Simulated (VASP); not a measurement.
# Cs2RbIrF6 (Fm-3m) in VASP: single point with PBEsol

Aim: the single point of Cs2RbIrF6 with PBEsol.

Everything below comes from runs of VASP 6.6.1. Logs are shortened: lines on timing, memory, paths and dates and some standing lists are left out, and cuts for length are marked.

## Step 1: The cell of the first run

The structure is cubic, space group Fm-3m (No. 225). The conventional cell has a = 9.449 Å, b = 9.449 Å, c = 9.449 Å, α = 90.00°, β = 90.00°, γ = 90.00°. Cs (site symmetry -43m) has 12 F at 3.36 Å and 4 Rb at 4.09 Å and 4 Ir at 4.09 Å within 4.4 Å. Rb (site symmetry m-3m) has 6 F at 2.68 Å within 3.5 Å. Ir (site symmetry m-3m) has 6 F at 2.04 Å within 2.7 Å. Within 2.7 Å of F (site symmetry 4mm) lie 1 Ir at 2.04 Å and 1 Rb at 2.68 Å.

## Step 2: Single point, PBEsol

File INCAR:

```
PREC = Accurate
ENCUT = 520
EDIFF = 1E-6
ISMEAR = -1
SIGMA = 0.1
LREAL = False
LASPH = True
NELM = 100
ALGO = Normal
ISIF = 2
LWAVE = False
LCHARG = False
GGA = PS
NBANDS = 50
```

File KPOINTS:

```
regular mesh
0
Gamma
  4 4 4
```

File POSCAR:

```
Cs2RbIrF6
1.0
    0.0000000000      4.7246820000      4.7246820000
    4.7246820000      0.0000000000      4.7246820000
    4.7246820000      4.7246820000      0.0000000000
Cs Rb Ir F
2 1 1 6
Direct
    0.7500000000      0.7500000000      0.7500000000
    0.2500000000      0.2500000000      0.2500000000
    0.5000000000      0.5000000000      0.5000000000
    0.0000000000      0.0000000000      0.0000000000
    0.7836590000      0.2163410000      0.2163410000
    0.2163410000      0.2163410000      0.7836590000
    0.2163410000      0.7836590000      0.7836590000
    0.2163410000      0.7836590000      0.2163410000
    0.7836590000      0.2163410000      0.7836590000
    0.7836590000      0.7836590000      0.2163410000
```

Potentials or basis: VASP PAW PBE potentials, release 64 (Cs_sv, Rb_sv, Ir, F).

On the command line:

```bash
cat potpaw_PBE.64/Cs_sv/POTCAR potpaw_PBE.64/Rb_sv/POTCAR potpaw_PBE.64/Ir/POTCAR potpaw_PBE.64/F/POTCAR > POTCAR
mpirun -np 1 vasp_std > vasp.out
```

OUTCAR:

```text
PREC = Accurate
   ENCUT = 520
   EDIFF = 1E-6
   ISMEAR = -1
   LREAL = False
   LASPH = True
   NELM = 100
   ISIF = 2
   GGA = PS

 ion  position               nearest neighbor table
   1  0.750  0.750  0.750-   3 4.09   3 4.09   3 4.09   3 4.09
   2  0.250  0.250  0.250-   3 4.09   3 4.09   3 4.09   3 4.09
   3  0.500  0.500  0.500-   5 2.68   6 2.68   7 2.68   8 2.68   9 2.68  10 2.68   2 4.09   2 4.09
                             1 4.09   2 4.09   2 4.09   1 4.09   1 4.09   1 4.09
   4  0.000  0.000  0.000-   5 2.04   6 2.04   7 2.04   8 2.04   9 2.04  10 2.04
   5  0.784  0.216  0.216-   4 2.04   3 2.68
   6  0.216  0.216  0.784-   4 2.04   3 2.68
   7  0.216  0.784  0.784-   4 2.04   3 2.68
   8  0.216  0.784  0.216-   4 2.04   3 2.68
   9  0.784  0.216  0.784-   4 2.04   3 2.68
  10  0.784  0.784  0.216-   4 2.04   3 2.68

  LATTYP: Found a face centered cubic cell.
 ALAT       =     9.4493640000

  Lattice vectors:

 A1 = (   0.0000000000,   4.7246820000,   4.7246820000)
 A2 = (   4.7246820000,   0.0000000000,   4.7246820000)
 A3 = (   4.7246820000,   4.7246820000,   0.0000000000)

Analysis of symmetry for initial positions (statically):
=====================================================================
 Subroutine PRICEL returns:
 Original cell was already a primitive cell.

 Routine SETGRP: Setting up the symmetry group for a
 face centered cubic supercell.

 Subroutine GETGRP returns: Found 48 space group operations
 (whereof 48 operations were pure point group operations)
 out of a pool of 48 trial point group operations.

The static configuration has the point symmetry O_h .

Analysis of symmetry for dynamics (positions and initial velocities):
=====================================================================
 Subroutine PRICEL returns:
 Original cell was already a primitive cell.

 Routine SETGRP: Setting up the symmetry group for a
 face centered cubic supercell.

 Subroutine GETGRP returns: Found 48 space group operations
 (whereof 48 operations were pure point group operations)
 out of a pool of 48 trial point group operations.

The dynamic configuration has the point symmetry O_h .

 Subroutine INISYM returns: Found 48 space group operations
 (whereof 48 operations are pure point group operations),
 and found     1 'primitive' translations

----------------------------------------------------------------------------------------

                                     Primitive cell

  volume of cell :     210.9346

  direct lattice vectors                    reciprocal lattice vectors
     0.000000000  4.724682000  4.724682000    -0.105827228  0.105827228  0.105827228
     4.724682000  0.000000000  4.724682000     0.105827228 -0.105827228  0.105827228
     4.724682000  4.724682000  0.000000000     0.105827228  0.105827228 -0.105827228

  length of vectors
     6.681709362  6.681709362  6.681709362     0.183298136  0.183298136  0.183298136

  position of ions in fractional coordinates (direct lattice)
     0.750000000  0.750000000  0.750000000
     0.250000000  0.250000000  0.250000000
     0.500000000  0.500000000  0.500000000
     0.000000000  0.000000000  0.000000000
     0.783659000  0.216341000  0.216341000
     0.216341000  0.216341000  0.783659000
     0.216341000  0.783659000  0.783659000
     0.216341000  0.783659000  0.216341000
     0.783659000  0.216341000  0.783659000
     0.783659000  0.783659000  0.216341000

  ion indices of the primitive-cell ions
   primitive index   ion index
                 1           1
                 2           2
                 3           3
                 4           4
                 5           5
                 6           6
                 7           7
                 8           8
                 9           9
                10          10

----------------------------------------------------------------------------------------

 KPOINTS: regular mesh

Automatic generation of k-mesh.
 Grid dimensions read from file:
 generate k-points for:    4    4    4

 Generating k-lattice:

  Cartesian coordinates                     Fractional coordinates (reciprocal lattice)
    -0.026456807  0.026456807  0.026456807     0.250000000  0.000000000  0.000000000
     0.026456807 -0.026456807  0.026456807     0.000000000  0.250000000  0.000000000
     0.026456807  0.026456807 -0.026456807     0.000000000  0.000000000  0.250000000

  Length of vectors
     0.045824534  0.045824534  0.045824534

  Shift w.r.t. Gamma in fractional coordinates (k-lattice)
     0.000000000  0.000000000  0.000000000

 Subroutine IBZKPT returns following result:
 ===========================================

 Found      8 irreducible k-points:

 Following reciprocal coordinates:
            Coordinates               Weight
  0.000000  0.000000  0.000000      1.000000
  0.250000  0.000000  0.000000      8.000000
  0.500000  0.000000  0.000000      4.000000
  0.250000  0.250000  0.000000      6.000000
  0.500000  0.250000  0.000000     24.000000
 -0.250000  0.250000  0.000000     12.000000
  0.500000  0.500000  0.000000      3.000000
 -0.250000  0.500000  0.250000      6.000000
   k-points           NKPTS =      8   k-points in BZ     NKDIM =      8   number of bands    NBANDS=     50
   number of dos      NEDOS =    301   number of ions     NIONS =     10
   total plane-waves  NPLWV = 125000
   dimension x,y,z NGX =    50 NGY =   50 NGZ =   50
   dimension x,y,z NGXF=   100 NGYF=  100 NGZF=  100
   ions per type =               2   1   1   6
   NGX,Y,Z   is equivalent  to a cutoff of  12.44, 12.44, 12.44 a.u.
   NGXF,Y,Z  is equivalent  to a cutoff of  24.88, 24.88, 24.88 a.u.
 SYSTEM =  unknown system
   PREC   = accura    normal or accurate (medium, high low for compatibility)
   ISTART =      0    job   : 0-new  1-cont  2-samecut
   ICHARG =      2    charge: 1-file 2-atom 10-const
   ISPIN  =      1    spin polarized calculation?
   LNONCOLLINEAR =      F non collinear calculations
   LSORBIT =      F    spin-orbit coupling
   LASPH  =      T    aspherical Exc in radial PAW
   ENCUT  =  520.0 eV  38.22 Ry    6.18 a.u.  12.42 12.42 12.42*2*pi/ulx,y,z
   NELM   =    100;   NELMIN=  2; NELMDL= -5     # of ELM steps
   EDIFF  = 0.1E-05   stopping-criterion for ELM
   LREAL  =      F    real-space projection
   EDIFFG = 0.1E-04   stopping-criterion for IOM
   NSW    =      0    number of steps for IOM
   IBRION =     -1    ionic relax: 0-MD 1-quasi-New 2-CG
   NFREE  =      0    steps in history (QN), initial steepest desc. (CG)
   ISIF   =      2    stress and relaxation
   ISYM   =      2    0-nonsym 1-usesym 2-fastsym
   POTIM  = 0.5000    time-step for ionic-motion
   TEBEG  =    0.0;   TEEND  =   0.0 temperature during run
   PSTRESS=    0.0 pullay stress
   NELECT =      78.0000    total number of electrons
   NUPDOWN=      -1.0000    fix difference up-down
   EMIN   =  10.00;   EMAX   =-10.00  energy-range for DOS
   EFERMI =   0.00;   METHOD = LEGACY
   ISMEAR =    -1;   SIGMA  =   0.10  broadening in eV -4-tet -1-fermi 0-gaus
   EFERMI_NEDOS =   21; number of points for ismear=-14 and -15
   IALGO  =     38    algorithm
   IMIX   =      4    mixing-type and parameters
     AMIX     =   0.40;   BMIX     =  1.00
     AMIX_MAG =   1.60;   BMIX_MAG =  1.00
  volume/ion in A,a.u.               =      21.09       142.35
  Fermi-wavevector in a.u.,A,eV,Ry     =   1.175052  2.220526 18.786209  1.380747
  Thomas-Fermi vector in A             =   2.311439
   LORBIT       =      0    0 simple, 1 ext, 2 COOP (PROOUT), +10 PAW based schemes
   GGA     = PS    functional components
   LHFCALC =     F    Hartree Fock is set to
   AEXX    =    0.0000 exact exchange contribution
   IVDW    =     0    specifies the selected vdW correction
   LEPSILON=     F    determine dielectric tensor
   LRPA    =     F    only Hartree local field effects (RPA)
 non-spin polarized calculation
  energy-cutoff  :      520.00
  volume of cell :      210.93
 maximum number of plane-waves:      5769
 NGX is ok and might be reduce to    50
   NGX = 25   NGY = 25   NGZ = 25

 number of electron      77.9999986 magnetization

 Free energy of the ion-electron system (eV)
  ---------------------------------------------------
  ext. energy  EPLUGINS =         0.00000000
  ---------------------------------------------------
  free energy    TOTEN  =       -47.03621371 eV

  energy without entropy =      -47.03614074  energy(sigma->0) =      -47.03617722

 E-fermi :   2.3856     XC(G=0):  -8.8454

 val. band max:        1.2037524733   @ k =   0.5000   0.5000   0.0000
 cond. band min:       3.3911690648   @ k =   0.5000   0.5000   0.0000
 fundamental gap:      2.1874165915
 Fermi energy:         2.3856499276

 k-point     1 :       0.0000    0.0000    0.0000
  band No.  band energies     occupation
      1     -24.7457      2.00000
      2     -21.8969      2.00000
      3     -21.6388      2.00000
      4     -21.6388      2.00000
      5     -21.5573      2.00000
      6     -21.5573      2.00000
[... 42 lines left out ...]
     49       7.4847      0.00000
     50       7.4847      0.00000

 k-point     2 :       0.2500    0.0000    0.0000
  band No.  band energies     occupation
      1     -24.7442      2.00000
      2     -21.9070      2.00000
      3     -21.6450      2.00000
      4     -21.6450      2.00000
      5     -21.5506      2.00000
      6     -21.5506      2.00000
[... 42 lines left out ...]
     49       7.4203      0.00000
     50       7.5040      0.00000

 k-point     3 :       0.5000    0.0000    0.0000
  band No.  band energies     occupation
      1     -24.7428      2.00000
      2     -21.9159      2.00000
      3     -21.6504      2.00000
      4     -21.6504      2.00000
      5     -21.5447      2.00000
      6     -21.5447      2.00000
[... 254 lines left out ...]
     49       8.0059      0.00000
     50       8.0060      0.00000

 k-point     8 :      -0.2500    0.5000    0.2500
  band No.  band energies     occupation
      1     -24.7429      2.00000
      2     -21.9003      2.00000
      3     -21.6458      2.00000
      4     -21.6214      2.00000
      5     -21.5662      2.00000
      6     -21.5662      2.00000
[... 42 lines left out ...]
     49       7.6486      0.00000
     50       7.6486      0.00000

------------------------ aborting loop because EDIFF is reached ----------------------------------------

  FORCE on cell =-STRESS in cart. coord.  units (eV):
  Direction    XX          YY          ZZ          XY          YZ          ZX
  --------------------------------------------------------------------------------------
  -------------------------------------------------------------------------------------
  Total       -3.6858246     -3.6858246     -3.6858246      0.0000000      0.0000000     -0.0000000
  in kB      -27.9960980    -27.9960980    -27.9960980      0.0000000      0.0000000     -0.0000000
  external PRESSURE =     -27.9960980 kB  Pullay stress =       0.0000000 kB

 VOLUME and BASIS-vectors are now :
 -----------------------------------------------------------------------------
  energy-cutoff  :      520.00
  volume of cell :      210.93
      direct lattice vectors                 reciprocal lattice vectors
     0.000000000  4.724682000  4.724682000    -0.105827228  0.105827228  0.105827228
     4.724682000  0.000000000  4.724682000     0.105827228 -0.105827228  0.105827228
     4.724682000  4.724682000  0.000000000     0.105827228  0.105827228 -0.105827228

 POSITION                                       TOTAL-FORCE (eV/Angst)
 -----------------------------------------------------------------------------------
      7.08702      7.08702      7.08702         0.000000     -0.000000      0.000000
      2.36234      2.36234      2.36234        -0.000000     -0.000000      0.000000
      4.72468      4.72468      4.72468         0.000000      0.000000      0.000000
      0.00000      0.00000      0.00000         0.000000     -0.000000      0.000000
      2.04428      4.72468      4.72468        -0.320824      0.000000      0.000000
      4.72468      4.72468      2.04428         0.000000      0.000000     -0.320824
      7.40508      4.72468      4.72468         0.320824      0.000000      0.000000
      4.72468      2.04428      4.72468         0.000000     -0.320824      0.000000
      4.72468      7.40508      4.72468         0.000000      0.320824      0.000000
      4.72468      4.72468      7.40508         0.000000      0.000000      0.320824
 -----------------------------------------------------------------------------------
    total drift:                                0.000000      0.000000      0.000000

  FREE ENERGIE OF THE ION-ELECTRON SYSTEM (eV)
  ---------------------------------------------------
  free  energy   TOTEN  =       -47.0362137099 eV

  energy  without entropy=      -47.0361407354  energy(sigma->0) =      -47.03617722
```

It took 3.1 min on 1 thread of AMD EPYC 7R13 (Zen 3), shared host; peak memory 0.36 GiB.

What came out:

```
Free energy            : -47.0362 eV
Pressure               : -2.8 GPa
Largest force          : 0.321 eV/Å
Band gap on the k mesh : 2.19 eV
```

Forces on the atoms (eV/Å):
```
Cs   0.000  0.000  0.000
Cs   0.000  0.000  0.000
Rb   0.000  0.000  0.000
Ir   0.000  0.000  0.000
F   -0.321  0.000  0.000
F    0.000  0.000 -0.321
F    0.321  0.000  0.000
F    0.000 -0.321  0.000
F    0.000  0.321  0.000
F    0.000  0.000  0.321
```

Levels at points of the mesh, in eV from the valence-band top:
```csv
k point,band 36,band 37,band 38,band 39,band 40,band 41,band 42,band 43
"(0.00, 0.00, 0.00)",-3.62,-0.09,-0.09,-0.09,2.31,2.31,2.70,4.61
"(0.50, 0.00, 0.00)",-3.68,-0.05,-0.04,-0.04,2.52,2.52,4.54,4.65
"(0.50, 0.50, 0.00)",-3.63,-0.13,0.00,0.00,2.19,2.37,4.64,4.77
```

Caveat: the PAW data sets were made with another functional, which shifts forces and pressure a little; spin-orbit coupling is left out, which moves the levels of the heavy elements.
